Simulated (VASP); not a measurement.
**Mg3Si4H2O12 (Talc) with PBEsol: from relaxation to properties**

Aim: relax Mg3Si4H2O12 (Talc), then compute properties on the relaxed cell. The steps: full relaxation (PBEsol), second relaxation, density, ELF and potential (PBEsol), bands along the symmetry lines (PBEsol), density of states (PBEsol), dielectric tensor and Born charges (PBEsol) and optical spectrum (PBEsol). The start is a cell from a database of measured crystal structures.

Method: PBEsol; plane waves and PAW (Mg, Si, H, O), in VASP 6.6.1.

### Step 1. Set-up

The cell holds 21 atoms: 3 Mg, 4 Si, 2 H and 12 O. Cell: a = 5.290 Å, b = 5.291 Å, c = 9.460 Å, α = 85.3°, β = 81.3°, γ = 60.1°.

### Step 2. Full relaxation (PBEsol)

Properties are meant for the cell that this level of theory prefers, so cell and atoms are relaxed first (ISIF = 3) until forces and stress are small; EDIFFG sets the threshold. PBEsol restores the gradient expansion of exchange and is tuned for the cells of solids.

File INCAR:

```
SYSTEM = Mg3Si4H2O12
PREC = Accurate
ENCUT = 520
EDIFF = 1E-06
NELM = 100
ISMEAR = 0
SIGMA = 0.05
LREAL = Auto
ALGO = Fast
GGA = PS
NBANDS = 69
LORBIT = 11
LWAVE = .FALSE.
LCHARG = .FALSE.
KPAR = 4
NCORE = 2
IBRION = 2
NSW = 60
ISIF = 3
EDIFFG = -0.01
```

File POSCAR:

```
Mg3Si4H2O12
1.0
    5.2900000000      0.0000000000      0.0000000000
    2.6377955456      4.5864943416      0.0000000000
    1.4276631045      0.0781915953      9.3513241915
Mg Si H O
3 4 2 12
Direct
    0.0000000000      0.0000000000      0.0000000000
    0.3332000000      0.3333600000      0.9999400000
    0.6668000000      0.6666400000      0.0000600000
    0.2573200000      0.9948200000      0.2909300000
    0.7426800000      0.0051800000      0.7090700000
    0.5899700000      0.3282600000      0.2910800000
    0.4100300000      0.6717400000      0.7089200000
    0.9500000000      0.6620000000      0.2030000000
    0.0500000000      0.3380000000      0.7970000000
    0.6353000000      0.3312000000      0.1176000000
    0.3647000000      0.6688000000      0.8824000000
    0.9704000000      0.6652000000      0.1126000000
    0.0296000000      0.3348000000      0.8874000000
    0.3032000000      0.9976000000      0.1176000000
    0.6968000000      0.0024000000      0.8824000000
    0.9088000000      0.1426000000      0.3481000000
    0.0912000000      0.8574000000      0.6519000000
    0.3907000000      0.1782000000      0.3494000000
    0.6093000000      0.8218000000      0.6506000000
    0.4270000000      0.6602000000      0.3484000000
    0.5730000000      0.3398000000      0.6516000000
```

File KPOINTS:

```
Automatic mesh
0
Gamma
4 4 2
0 0 0
```

The projector-augmented-wave data sets are Mg, Si, H and O (PBE family, release 64).

Run with:

```sh
$ mpirun -np 8 vasp_std
```

Log:

```text
[banner, memory and clock lines left out]
running    8 mpi-ranks, on    1 nodes
 distrk:  each k-point on    2 cores,    4 groups
 distr:  one band on    2 cores,    1 groups

 POSCAR found type information on POSCAR MgSiH O
 POSCAR found :  4 types and      21 ions
|                                                                             |
|               ----> ADVICE to this user running VASP <----                  |
|                                                                             |
|     You enforced a specific xc type in the INCAR file but a different       |
|     [... a line on the potential file left out ...]
|     I HOPE YOU KNOW WHAT YOU ARE DOING!                                     |
|                                                                             |

 LDA part: xc-table for (Slater+PW92), standard interpolation
 POSCAR, INCAR and KPOINTS ok, starting setup
 FFT: planning ... GRIDC
 FFT: planning ... GRID_SOFT
 FFT: planning ... GRID
 WAVECAR not read
 entering main loop
       N       E                     dE             d eps       ncg     rms          rms(c)
DAV:   1     0.525889141436E+03    0.52589E+03   -0.49693E+04  2840   0.129E+03
DAV:   2    -0.130536660683E+03   -0.65643E+03   -0.63648E+03  3378   0.296E+02
DAV:   3    -0.169515218650E+03   -0.38979E+02   -0.38754E+02  3464   0.747E+01
DAV:   4    -0.169970279093E+03   -0.45506E+00   -0.45415E+00  3416   0.886E+00
DAV:   5    -0.169977345214E+03   -0.70661E-02   -0.70612E-02  3440   0.106E+00    0.321E+01
RMM:   6    -0.151526817138E+03    0.18451E+02   -0.58384E+01  2760   0.256E+01    0.132E+01
RMM:   7    -0.151574517508E+03   -0.47700E-01   -0.53790E+00  2760   0.727E+00    0.665E+00
RMM:   8    -0.151432579547E+03    0.14194E+00   -0.57605E-01  2760   0.353E+00    0.114E+00
RMM:   9    -0.151432280404E+03    0.29914E-03   -0.10860E-01  2760   0.128E+00    0.496E-01
RMM:  10    -0.151442503711E+03   -0.10223E-01   -0.70602E-02  2760   0.880E-01    0.470E-01
RMM:  11    -0.151438784236E+03    0.37195E-02   -0.15169E-02  2760   0.460E-01    0.363E-02
RMM:  12    -0.151439207959E+03   -0.42372E-03   -0.31083E-03  2760   0.216E-01    0.696E-02
RMM:  13    -0.151439177778E+03    0.30181E-04   -0.42047E-04  2788   0.690E-02    0.237E-02
RMM:  14    -0.151439184696E+03   -0.69179E-05   -0.13211E-04  2821   0.353E-02    0.871E-03
RMM:  15    -0.151439187403E+03   -0.27070E-05   -0.21904E-05  2670   0.139E-02    0.733E-03
RMM:  16    -0.151439187348E+03    0.55279E-07   -0.10204E-05  2633   0.106E-02    0.242E-03
RMM:  17    -0.151439187338E+03    0.93551E-08   -0.14195E-06  1864   0.420E-03
   1 F= -.15143919E+03 E0= -.15143919E+03  d E =-.151439E+03
 curvature:   0.00 expect dE= 0.000E+00 dE for cont linesearch  0.000E+00
 trial: gam= 0.00000 g(F)=  0.204E+02 g(S)=  0.112E+01 ort = 0.000E+00 (trialstep = 0.100E+01)
 search vector abs. value=  0.215E+02
 bond charge predicted
       N       E                     dE             d eps       ncg     rms          rms(c)
DAV:   1    -0.123711330864E+03    0.27728E+02   -0.21668E+03  3106   0.164E+02    0.141E+01
RMM:   2    -0.138626615656E+03   -0.14915E+02   -0.18528E+02  2801   0.368E+01    0.718E+00
RMM:   3    -0.142538152627E+03   -0.39115E+01   -0.26771E+01  2760   0.152E+01    0.665E+00
RMM:   4    -0.142327070889E+03    0.21108E+00   -0.24719E+00  2765   0.497E+00    0.429E+00
RMM:   5    -0.142241784691E+03    0.85286E-01   -0.13739E+00  2776   0.335E+00    0.230E+00
RMM:   6    -0.142213929650E+03    0.27855E-01   -0.24279E-01  2762   0.171E+00    0.121E+00
RMM:   7    -0.142192389633E+03    0.21540E-01   -0.52203E-02  2762   0.726E-01    0.550E-01
RMM:   8    -0.142197292788E+03   -0.49032E-02   -0.12063E-01  2764   0.105E+00    0.627E-01
RMM:   9    -0.142189917976E+03    0.73748E-02   -0.20311E-02  2760   0.441E-01    0.121E-01
RMM:  10    -0.142190222807E+03   -0.30483E-03   -0.42181E-03  2760   0.217E-01    0.584E-02
RMM:  11    -0.142190215949E+03    0.68573E-05   -0.33886E-04  2791   0.553E-02    0.120E-02
RMM:  12    -0.142190226885E+03   -0.10936E-04   -0.91545E-05  2741   0.215E-02    0.153E-02
RMM:  13    -0.142190226099E+03    0.78592E-06   -0.12555E-05  2492   0.107E-02    0.735E-03
RMM:  14    -0.142190225923E+03    0.17618E-06   -0.10613E-05  2420   0.958E-03    0.273E-03
RMM:  15    -0.142190225974E+03   -0.51346E-07   -0.98905E-07  1797   0.287E-03
   2 F= -.14219023E+03 E0= -.14219023E+03  d E =0.924896E+01
[... from here on, the cycles between the ionic steps are left out ...]
   3 F= -.14618945E+03 E0= -.14618945E+03  d E =0.524973E+01
   4 F= -.14957583E+03 E0= -.14957583E+03  d E =0.186336E+01
   5 F= -.15199182E+03 E0= -.15199182E+03  d E =-.552635E+00
   6 F= -.15254155E+03 E0= -.15254155E+03  d E =-.110237E+01
   7 F= -.15254708E+03 E0= -.15254708E+03  d E =-.110789E+01
   8 F= -.15254728E+03 E0= -.15254728E+03  d E =-.110810E+01
   9 F= -.15255766E+03 E0= -.15255766E+03  d E =-.103748E-01
  10 F= -.15257555E+03 E0= -.15257555E+03  d E =-.282642E-01
  11 F= -.15257614E+03 E0= -.15257614E+03  d E =-.593544E-03
  12 F= -.15257958E+03 E0= -.15257958E+03  d E =-.402690E-02
  13 F= -.15258435E+03 E0= -.15258435E+03  d E =-.477335E-02
  14 F= -.15258731E+03 E0= -.15258731E+03  d E =-.773007E-02
  15 F= -.15258886E+03 E0= -.15258886E+03  d E =-.155718E-02
  16 F= -.15258898E+03 E0= -.15258898E+03  d E =-.167122E-02
  17 F= -.15259053E+03 E0= -.15259053E+03  d E =-.154822E-02
  18 F= -.15259231E+03 E0= -.15259231E+03  d E =-.333594E-02
  19 F= -.15259337E+03 E0= -.15259337E+03  d E =-.106068E-02
  20 F= -.15259357E+03 E0= -.15259357E+03  d E =-.125766E-02
  21 F= -.15259357E+03 E0= -.15259357E+03  d E =-.125922E-02
  22 F= -.15259368E+03 E0= -.15259368E+03  d E =-.104262E-03
  23 F= -.15259381E+03 E0= -.15259381E+03  d E =-.234946E-03
  24 F= -.15259389E+03 E0= -.15259389E+03  d E =-.780809E-04
  25 F= -.15259405E+03 E0= -.15259405E+03  d E =-.241454E-03
  26 F= -.15259408E+03 E0= -.15259408E+03  d E =-.267944E-03
  27 F= -.15259411E+03 E0= -.15259411E+03  d E =-.306033E-03
  28 F= -.15259422E+03 E0= -.15259422E+03  d E =-.106508E-03
  29 F= -.15259431E+03 E0= -.15259431E+03  d E =-.194872E-03
  30 F= -.15259444E+03 E0= -.15259444E+03  d E =-.136141E-03
  31 F= -.15259458E+03 E0= -.15259458E+03  d E =-.274704E-03
  32 F= -.15259473E+03 E0= -.15259473E+03  d E =-.142067E-03
  33 F= -.15259494E+03 E0= -.15259494E+03  d E =-.361090E-03
  34 F= -.15259513E+03 E0= -.15259513E+03  d E =-.182884E-03
  35 F= -.15259528E+03 E0= -.15259528E+03  d E =-.334053E-03
  36 F= -.15259540E+03 E0= -.15259540E+03  d E =-.123873E-03
  37 F= -.15259562E+03 E0= -.15259562E+03  d E =-.340918E-03
  38 F= -.15259546E+03 E0= -.15259546E+03  d E =-.181165E-03
  39 F= -.15259565E+03 E0= -.15259565E+03  d E =-.373201E-03
  40 F= -.15259594E+03 E0= -.15259594E+03  d E =-.284976E-03
  41 F= -.15259600E+03 E0= -.15259600E+03  d E =-.344375E-03
  42 F= -.15259589E+03 E0= -.15259589E+03  d E =-.237842E-03
  43 F= -.15259600E+03 E0= -.15259600E+03  d E =-.347709E-03
  44 F= -.15259620E+03 E0= -.15259620E+03  d E =-.201299E-03
  45 F= -.15259621E+03 E0= -.15259621E+03  d E =-.209671E-03
  46 F= -.15259637E+03 E0= -.15259637E+03  d E =-.165663E-03
  47 F= -.15259642E+03 E0= -.15259642E+03  d E =-.215772E-03
  48 F= -.15259652E+03 E0= -.15259652E+03  d E =-.991567E-04
  49 F= -.15259653E+03 E0= -.15259653E+03  d E =-.101176E-03
  50 F= -.15259658E+03 E0= -.15259658E+03  d E =-.512385E-04
  51 F= -.15259659E+03 E0= -.15259659E+03  d E =-.595962E-04
  52 F= -.15259662E+03 E0= -.15259662E+03  d E =-.385884E-04
  53 F= -.15259664E+03 E0= -.15259664E+03  d E =-.515821E-04
 curvature:  -1.23 expect dE=-0.951E-04 dE for cont linesearch -0.610E-11
 trial: gam= 0.46114 g(F)=  0.522E-04 g(S)=  0.248E-04 ort = 0.500E-07 (trialstep = 0.429E+00)
 search vector abs. value=  0.185E-03
 bond charge predicted
       N       E                     dE             d eps       ncg     rms          rms(c)
DAV:   1    -0.152596654322E+03   -0.17256E-04   -0.70501E-03  2830   0.346E-01    0.225E-02
RMM:   2    -0.152596662791E+03   -0.84694E-05   -0.13727E-04  2760   0.469E-02    0.103E-02
RMM:   3    -0.152596661705E+03    0.10865E-05   -0.10685E-05  2728   0.141E-02    0.503E-03
RMM:   4    -0.152596661261E+03    0.44307E-06   -0.26384E-06  2038   0.654E-03
  54 F= -.15259666E+03 E0= -.15259666E+03  d E =-.242854E-04
 trial-energy change:   -0.000024  1 .order   -0.000025   -0.000033   -0.000017
 step:   0.8803(harm=  0.8803)  dis= 0.00120  next Energy=  -152.596671 (dE=-0.339E-04)
 reached required accuracy - stopping structural energy minimisation
```

Elapsed: 22 min, on 8 MPI ranks of Intel Xeon Platinum 8259CL at 2.50GHz (Skylake/Cascade Lake), shared host; peak memory 2.6 GiB.

Lines that name or quote the potential files are left out of all logs, and their timing lines are given in words.

Parts of OUTCAR (step 2):

```text
ion  position               nearest neighbor table
   1  0.000  0.000  0.000-  12 2.05  13 2.05  14 2.08  15 2.08  10 2.08  11 2.08   2 3.05   3 3.05
                             3 3.06   2 3.06   3 3.06   2 3.06   4 3.24   5 3.24   6 3.25   7 3.25
   2  0.333  0.333  1.000-  13 2.05  12 2.06  10 2.08  15 2.08  14 2.08  11 2.08   1 3.05   3 3.05
                             3 3.06   1 3.06   1 3.06   3 3.06   6 3.24   5 3.24   4 3.24   7 3.24
   3  0.667  0.667  0.000-  12 2.05  13 2.06  11 2.08  14 2.08  15 2.08  10 2.08   1 3.05   2 3.05
                             2 3.06   1 3.06   1 3.06   2 3.06   7 3.24   4 3.24   5 3.24   6 3.24
   4  0.257  0.995  0.291-  14 1.62  18 1.62  16 1.62  20 1.62   6 3.05   6 3.06   6 3.06   1 3.24
                             3 3.24   2 3.24
   5  0.743  0.005  0.709-  15 1.62  19 1.62  17 1.62  21 1.62   7 3.05   7 3.06   7 3.06   1 3.24
                             2 3.24   3 3.24
   6  0.590  0.328  0.291-  20 1.62  10 1.62  18 1.62  16 1.62   4 3.05   4 3.06   4 3.06   2 3.24
                             3 3.24   1 3.25
   7  0.410  0.672  0.709-  21 1.62  11 1.62  19 1.62  17 1.62   5 3.05   5 3.06   5 3.06   3 3.24
                             2 3.24   1 3.25
   8  0.950  0.662  0.203-  12 0.85
   9  0.050  0.338  0.797-  13 0.85
  10  0.635  0.331  0.118-   6 1.62   2 2.08   3 2.08   1 2.08
  11  0.365  0.669  0.882-   7 1.62   3 2.08   2 2.08   1 2.08
  12  0.970  0.665  0.113-   8 0.85   1 2.05   3 2.05   2 2.06
  13  0.030  0.335  0.887-   9 0.85   1 2.05   2 2.05   3 2.06
  14  0.303  0.998  0.118-   4 1.62   3 2.08   2 2.08   1 2.08
  15  0.697  0.002  0.882-   5 1.62   2 2.08   3 2.08   1 2.08
  16  0.909  0.143  0.348-   4 1.62   6 1.62
  17  0.091  0.857  0.652-   5 1.62   7 1.62
  18  0.391  0.178  0.349-   6 1.62   4 1.62
  19  0.609  0.822  0.651-   7 1.62   5 1.62
  20  0.427  0.660  0.348-   6 1.62   4 1.62
  21  0.573  0.340  0.652-   7 1.62   5 1.62

  LATTYP: Found a triclinic cell.
 ALAT       =    15.2196370289
 B/A-ratio  =     0.3475772773
 C/A-ratio  =     1.2678180248
 COS(alpha) =     0.0105267721
 COS(beta)  =     0.6051076822
 COS(gamma) =     0.7889585725

 Subroutine GETGRP returns: Found  2 space group operations
 (whereof  2 operations were pure point group operations)

The static configuration has the point symmetry S_2 .

 Found     20 irreducible k-points:

   k-points           NKPTS =     20   k-points in BZ     NKDIM =     20   number of bands    NBANDS=     69

   dimension x,y,z NGX =    40 NGY =   40 NGZ =   70
   dimension x,y,z NGXF=    80 NGYF=   80 NGZF=  140

   ENCUT  =  520.0 eV  38.22 Ry    6.18 a.u.   9.84  9.84 17.59*2*pi/ulx,y,z

   NELECT =      96.0000    total number of electrons

 k-points in reciprocal lattice and weights: Automatic mesh
   0.00000000  0.00000000  0.00000000       0.031
   0.25000000  0.00000000 -0.00000000       0.062
   0.50000000  0.00000000 -0.00000000       0.031
   0.00000000  0.25000000  0.00000000       0.062
   0.25000000  0.25000000  0.00000000       0.062
   0.50000000  0.25000000 -0.00000000       0.062
  -0.25000000  0.25000000  0.00000000       0.062
   0.00000000  0.50000000  0.00000000       0.031
   0.25000000  0.50000000 -0.00000000       0.062
[...]
0.25000000  0.50000000  0.50000000       0.062
   0.50000000  0.50000000  0.50000000       0.031

 average (electrostatic) potential at core
       1 -36.0032       2 -35.9993       3 -35.9993       4 -86.1970       5 -86.1970
       6 -86.1980       7 -86.1980       8 -35.9051       9 -35.9051      10 -71.6784
      11 -71.6784      12 -71.7229      13 -71.7229      14 -71.6790      15 -71.6790
      16 -72.3930      17 -72.3930      18 -72.3846      19 -72.3846      20 -72.3988
      21 -72.3988

 E-fermi :   1.2863

 k-point     1 :       0.0000    0.0000    0.0000
  band No.  band energies     occupation
    ...
     44       0.6027      2.00000
     45       1.0417      2.00000
     46       1.0480      2.00000
     47       1.0534      2.00000
     48       1.0697      2.00000
     49       6.2946      0.00000
     50       7.7449      0.00000
     51       9.2113      0.00000
     52       9.3151      0.00000
     53       9.9248      0.00000
    ...

 k-point     2 :       0.2500    0.0000   -0.0000
  band No.  band energies     occupation
    ...
     44       0.6323      2.00000
     45       0.6736      2.00000
     46       0.7098      2.00000
     47       0.7630      2.00000
     48       1.0115      2.00000
     49       7.1305      0.00000
     50       8.2763      0.00000
     51       9.5256      0.00000
     52       9.6238      0.00000
     53      10.1955      0.00000
    ...

 k-point     3 :       0.5000    0.0000   -0.0000
  band No.  band energies     occupation
    ...
     44       0.4062      2.00000
     45       0.5521      2.00000
     46       0.5856      2.00000
     47       0.6848      2.00000
     48       0.9271      2.00000
     49       8.5417      0.00000
     50       8.7789      0.00000
     51       9.0216      0.00000
     52       9.4643      0.00000
     53      10.2590      0.00000
    ...

  Total       -0.0166688     -0.0269477     -0.0056917      0.0109740     -0.0141733      0.0036300
  in kB       -0.1150928     -0.1860656     -0.0392994      0.0757720     -0.0978618      0.0250640
  external PRESSURE =      -0.1134859 kB  Pullay stress =       0.0000000 kB

  energy-cutoff  :      520.00
  volume of cell :      232.04
      direct lattice vectors                 reciprocal lattice vectors
     5.306483995  0.001032588 -0.000265904     0.188468429 -0.108478149 -0.027503484
     2.646914692  4.599035947 -0.001274590    -0.000042403  0.217460796 -0.001739558
     1.431615489  0.076346079  9.509065716     0.000005264  0.000026115  0.105161800

 POSITION                                       TOTAL-FORCE (eV/Angst)
 -----------------------------------------------------------------------------------
      0.00000      0.00000      0.00000        -0.000000      0.000000     -0.000000
      2.64901      1.53481      0.00023         0.000250      0.000988      0.000212
      6.73600      3.14160      9.50729        -0.000250     -0.000988     -0.000212
      4.41677      4.59775      2.72291         0.004343     -0.000947     -0.004088
      4.96824      0.07866      6.78461        -0.004343      0.000947      0.004088
      4.41979      1.53304      2.72438        -0.006790      0.002628     -0.000990
      4.96523      3.14337      6.78314         0.006790     -0.002628      0.000990
      7.07092      3.07664      2.01800         0.004932     -0.000221      0.000572
      2.31410      1.59977      7.48952        -0.004932      0.000221     -0.000572
      4.41743      1.53355      1.09193        -0.002367      0.000173      0.002255
      4.96758      3.14286      8.41559         0.002367     -0.000173     -0.002255
      7.07206      3.06862      1.04481        -0.000352     -0.000244     -0.002394
      2.31295      1.60779      8.46271         0.000352      0.000244      0.002394
      4.41802      4.59653      1.09073         0.001189     -0.001338      0.002517
      4.96699      0.07989      8.41679        -0.001189      0.001338     -0.002517
      5.68780      0.66172      3.27547        -0.000313      0.001032     -0.001211
      3.69722      4.01470      6.23206         0.000313     -0.001032      0.001211
      3.03486      0.86920      3.28392         0.000248      0.000677     -0.007906
      6.35015      3.80721      6.22360        -0.000248     -0.000677      0.007906
      4.53961      3.06566      3.28072        -0.002793      0.000868     -0.008919
      4.84541      1.61075      6.22680         0.002793     -0.000868      0.008919
 -----------------------------------------------------------------------------------
    total drift:                                0.000000      0.000000      0.000000

  FREE ENERGIE OF THE ION-ELECTRON SYSTEM (eV)
  ---------------------------------------------------
  free  energy   TOTEN  =      -152.5966612614 eV

  energy  without entropy=     -152.5966612614  energy(sigma->0) =     -152.59666126

 reached required accuracy - stopping structural energy minimisation

 total charge
# of ion       s       p       d       tot
------------------------------------------
    1        0.143   0.175   0.077   0.395
    2        0.143   0.175   0.078   0.396
    3        0.143   0.175   0.078   0.396
    4        0.650   0.988   0.000   1.638
    5        0.650   0.988   0.000   1.638
    6        0.650   0.988   0.000   1.638
    7        0.650   0.988   0.000   1.638
    8        0.611   0.122   0.000   0.733
    9        0.611   0.122   0.000   0.733
   10        1.547   3.615   0.000   5.162
   11        1.547   3.615   0.000   5.162
   12        1.544   3.620   0.000   5.164
   13        1.544   3.620   0.000   5.164
   14        1.547   3.616   0.000   5.162
   15        1.547   3.616   0.000   5.162
   16        1.546   3.658   0.000   5.204
   17        1.546   3.658   0.000   5.204
   18        1.546   3.657   0.000   5.203
   19        1.546   3.657   0.000   5.203
   20        1.546   3.657   0.000   5.203
   21        1.546   3.657   0.000   5.203
--------------------------------------------------
tot         22.801  48.369   0.233  71.403

[... 3 further parts left out ...]
```

The gap is read on the k-mesh alone, so it is an upper bound where the band edges lie off the mesh, and a coarse mesh can show a gap where there is none. The bonds form layers, held to each other by dispersion, which PBEsol lacks, so the spacing between them is unreliable. The PAW data sets were made with PBE, which is usual practice but a small mismatch for other functionals. The run keeps the 2 symmetry operations of its start, so it cannot find a distortion of lower symmetry.

[end of part 1 of 7]

[Lines on the potential files, build, host, timing and source positions are cut from VASP's logs without a mark.]

[Logs are printed without paths, hosts, clocks, repeated set-up lines and the standing remarks that a program may print on its own settings, such as how far it seeks lower states.]

[Hosts, paths, dates, database ids (printed as entryN), source tags and the programs' standing remarks are cut or masked in the printed files.]

[A measured line is paired with the nearest computed mode of its activity, which favours agreement.]

[In band tables of VASP the shares of atoms and orbitals are scaled to a sum of 1 inside the atoms' spheres.]
